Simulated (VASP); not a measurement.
# AgPd in VASP: work function with PBE

Aim: the work function of AgPd with PBE.

Program: VASP 6.6.1. These are calculated values, not measurements. Logs are shortened: lines on timing, memory, paths and dates and some standing lists are left out, and cuts for length are marked.

### 1 The cell of the first run

The cell holds a slab with vacuum, 6 atoms: a = 2.824 Å, b = 2.824 Å, c = 26.586 Å, α = 90.00°, β = 90.00°, γ = 120.00°.

### 2 Work function, PBE (the (0 0 1) slab of AgPd, cut from the database cell, not relaxed)

File INCAR:

```
SYSTEM = AgPd
  ALGO = Fast
  DIPOL = 0.5 0.5 0.500
  EDIFF = 1E-7
  ENCUT = 520
  GGA = PE
  IDIPOL = 3
  ISIF = 2
  ISMEAR = 0
  LASPH = .True.
  LCHARG = .True.
  LDIPOL = .True.
  LELF = .True.
  LREAL = .False.
  LVACPOTAV = .True.
  LVHAR = .True.
  LWAVE = .False.
  NELM = 80
  PREC = Accurate
  SIGMA = 0.05
```

File KPOINTS:

```
k-points
0
Gamma
  11 11 1
  0 0 0
```

File POSCAR:

```
AgPd
1.0
    2.8238856325      0.0000000000      0.0000000000
   -1.4119428162      2.4455566951      0.0000000000
    0.0000000000      0.0000000000     26.5858883368
Pd Ag
3 3
Direct
    0.3333333333      0.6666666667      0.2821045475
    0.0000000000      0.0000000000      0.4564209095
    0.6666666667      0.3333333334      0.6307372715
    0.6666666667      0.3333333333      0.3692627285
    0.3333333334      0.6666666667      0.5435790905
    0.0000000000      0.0000000000      0.7178954525
```

Potentials or basis: VASP PAW PBE potentials, release 64 (Pd, Ag).

The run is started by

```console
$ cat potpaw_PBE.64/Pd/POTCAR potpaw_PBE.64/Ag/POTCAR > POTCAR
$ mpirun -np 1 vasp_std > vasp.out
```

OUTCAR:

```text
SYSTEM = AgPd
   EDIFF = 1E-7
   ENCUT = 520
   GGA = PE
   ISIF = 2
   ISMEAR = 0
   LASPH = .True.
   LREAL = .False.
   NELM = 80
   PREC = Accurate

 ion  position               nearest neighbor table
   1  0.333  0.667  0.282-   4 2.83   4 2.83   4 2.83
   2  0.000  0.000  0.456-   4 2.83   5 2.83   5 2.83   4 2.83   5 2.83   4 2.83
   3  0.667  0.333  0.631-   5 2.83   6 2.83   6 2.83   5 2.83   5 2.83   6 2.83
   4  0.667  0.333  0.369-   2 2.83   1 2.83   1 2.83   2 2.83   2 2.83   1 2.83
   5  0.333  0.667  0.544-   3 2.83   2 2.83   2 2.83   3 2.83   2 2.83   3 2.83
   6  0.000  0.000  0.718-   3 2.83   3 2.83   3 2.83

  LATTYP: Found a hexagonal cell.
 ALAT       =     2.8238856325
 C/A-ratio  =     9.4146476864

  Lattice vectors:

 A1 = (   2.8238856325,   0.0000000000,   0.0000000000)
 A2 = (  -1.4119428162,   2.4455566951,   0.0000000000)
 A3 = (   0.0000000000,   0.0000000000,  26.5858883368)

Analysis of symmetry for initial positions (statically):
=====================================================================
 Subroutine PRICEL returns:
 Original cell was already a primitive cell.

 Routine SETGRP: Setting up the symmetry group for a
 hexagonal supercell.

 Subroutine GETGRP returns: Found  6 space group operations
 (whereof  6 operations were pure point group operations)
 out of a pool of 24 trial point group operations.

The static configuration has the point symmetry C_3v.

Analysis of symmetry for dynamics (positions and initial velocities):
=====================================================================
 Subroutine PRICEL returns:
 Original cell was already a primitive cell.

 Routine SETGRP: Setting up the symmetry group for a
 hexagonal supercell.

 Subroutine GETGRP returns: Found  6 space group operations
 (whereof  6 operations were pure point group operations)
 out of a pool of 24 trial point group operations.

The dynamic configuration has the point symmetry C_3v.

 Subroutine INISYM returns: Found  6 space group operations
 (whereof  6 operations are pure point group operations),
 and found     1 'primitive' translations

----------------------------------------------------------------------------------------

                                     Primitive cell

  volume of cell :     183.6014

  direct lattice vectors                    reciprocal lattice vectors
[... 93 lines left out ...]
   ISYM   =      2    0-nonsym 1-usesym 2-fastsym
   POTIM  = 0.5000    time-step for ionic-motion
   TEBEG  =    0.0;   TEEND  =   0.0 temperature during run
   PSTRESS=    0.0 pullay stress
   NELECT =      63.0000    total number of electrons
   NUPDOWN=      -1.0000    fix difference up-down
   EMIN   =  10.00;   EMAX   =-10.00  energy-range for DOS
   EFERMI =   0.00;   METHOD = LEGACY
   ISMEAR =     0;   SIGMA  =   0.05  broadening in eV -4-tet -1-fermi 0-gaus
   EFERMI_NEDOS =   21; number of points for ismear=-14 and -15
   IALGO  =     68    algorithm
   IMIX   =      4    mixing-type and parameters
     AMIX     =   0.40;   BMIX     =  1.00
     AMIX_MAG =   1.60;   BMIX_MAG =  1.00
  volume/ion in A,a.u.               =      30.60       206.50
  Fermi-wavevector in a.u.,A,eV,Ry     =   1.146119  2.165851 17.872457  1.313589
  Thomas-Fermi vector in A             =   2.282805
   LORBIT       =      0    0 simple, 1 ext, 2 COOP (PROOUT), +10 PAW based schemes
   GGA     = PE    functional components
   LHFCALC =     F    Hartree Fock is set to
   AEXX    =    0.0000 exact exchange contribution
   IVDW    =     0    specifies the selected vdW correction
   LEPSILON=     F    determine dielectric tensor
   LRPA    =     F    only Hartree local field effects (RPA)
 non-spin polarized calculation
 RMM-DIIS sequential band-by-band and
 Gauss-broadening in eV      SIGMA  =   0.05
  energy-cutoff  :      520.00
  volume of cell :      183.60
 maximum number of plane-waves:      4974
 NGX is ok and might be reduce to    24
   NGX = 11   NGY = 11   NGZ = 99

 dipolmoment           0.000000      0.000000      0.022867 electrons x Angstroem

 number of electron      63.0000009 magnetization

 dipolmoment           0.000000      0.000000     -0.025810 electrons x Angstroem

 Free energy of the ion-electron system (eV)
  ---------------------------------------------------
  ext. energy  EPLUGINS =         0.00000000
  ---------------------------------------------------
  free energy    TOTEN  =       -23.24207400 eV

  energy without entropy =      -23.23666494  energy(sigma->0) =      -23.23936947

 E-fermi :   2.0822     XC(G=0):  -7.2265

 val. band max:        2.0642069080   @ k =   0.3636   0.0000   0.0000
 cond. band min:       2.1267755249   @ k =   0.2727   0.0909   0.0000
 fundamental gap:      0.0625686168
 Fermi energy:         2.0822240774

 k-point     1 :       0.0000    0.0000    0.0000
  band No.  band energies     occupation
      1      -4.7698      2.00000
      2      -4.2859      2.00000
      3      -3.9229      2.00000
      4      -3.4064      2.00000
      5      -3.2183      2.00000
      6      -2.7492      2.00000
[... 629 lines left out ...]
     36       8.0043      0.00000
     37       8.7291      0.00000

------------------------ aborting loop because EDIFF is reached ----------------------------------------

  FORCE on cell =-STRESS in cart. coord.  units (eV):
  Direction    XX          YY          ZZ          XY          YZ          ZX
  --------------------------------------------------------------------------------------
  -------------------------------------------------------------------------------------
  Total        0.2584806      0.2584806      1.3676055      0.0000000      0.0000000      0.0000000
  in kB        2.2556024      2.2556024     11.9342574      0.0000000      0.0000000      0.0000000
  external PRESSURE =       5.4818207 kB  Pullay stress =       0.0000000 kB

 VOLUME and BASIS-vectors are now :
 -----------------------------------------------------------------------------
  energy-cutoff  :      520.00
  volume of cell :      183.60
      direct lattice vectors                 reciprocal lattice vectors
     2.823885633  0.000000000  0.000000000     0.354121990  0.204452426  0.000000000
    -1.411942816  2.445556695  0.000000000     0.000000000  0.408904853  0.000000000
     0.000000000  0.000000000 26.585888337     0.000000000  0.000000000  0.037613940

 POSITION                                       TOTAL-FORCE (eV/Angst)
 -----------------------------------------------------------------------------------
     -0.00000      1.63037      7.50000        -0.000000      0.000000     -0.073665
      0.00000      0.00000     12.13436         0.000000      0.000000      0.043238
      1.41194      0.81519     16.76871         0.000000     -0.000000      0.061912
      1.41194      0.81519      9.81718        -0.000000      0.000000     -0.083580
      0.00000      1.63037     14.45153        -0.000000      0.000000     -0.052006
      0.00000      0.00000     19.08589        -0.000000     -0.000000      0.104101
 -----------------------------------------------------------------------------------
    total drift:                                0.000000     -0.000000      0.000374

  FREE ENERGIE OF THE ION-ELECTRON SYSTEM (eV)
  ---------------------------------------------------
  free  energy   TOTEN  =       -23.2420739993 eV

  energy  without entropy=      -23.2366649397  energy(sigma->0) =      -23.23936947

 vacuum level on the upper side and lower side of the slab         6.772         7.448
```

OSZICAR:

```text
N       E                     dE             d eps       ncg     rms          rms(c)
DAV:   1     0.419240132654E+03    0.41924E+03   -0.30640E+04  1184   0.153E+03
DAV:   2    -0.879177446975E+01   -0.42803E+03   -0.40725E+03  1324   0.335E+02
DAV:   3    -0.246160132935E+02   -0.15824E+02   -0.14787E+02  1409   0.605E+01
[... 23 lines left out ...]
RMM:  27    -0.232420719546E+02   -0.57933E-05   -0.23114E-07   692   0.998E-04    0.109E-03
RMM:  28    -0.232420733016E+02   -0.13471E-05   -0.84543E-08   582   0.679E-04    0.483E-04
RMM:  29    -0.232420738015E+02   -0.49990E-06   -0.27120E-08   430   0.507E-04    0.348E-04
RMM:  30    -0.232420739815E+02   -0.17995E-06   -0.20140E-08   367   0.430E-04    0.189E-04
RMM:  31    -0.232420739993E+02   -0.17860E-07   -0.32426E-09   165   0.304E-04
   1 F= -.23242074E+02 E0= -.23239369E+02  d E =-.540906E-02
```

Run time: 2.1 min. Hardware: 1 thread of Intel Xeon 6975P-C (Granite Rapids), shared host; peak memory 0.38 GiB.

What came out:

```yaml
Free_energy: -23.2421 eV
Largest_force: 0.104 eV/Å
Band_gap_on_the_k_mesh: none (metal or under the smearing width)
Work_function_of_the_upper_face: 4.69 eV
Work_function_of_the_lower_face: 5.37 eV
```

Forces on the atoms (eV/Å):
```
Pd   0.000  0.000 -0.074
Pd   0.000  0.000  0.043
Pd   0.000  0.000  0.062
Ag   0.000  0.000 -0.084
Ag   0.000  0.000 -0.052
Ag   0.000  0.000  0.104
```
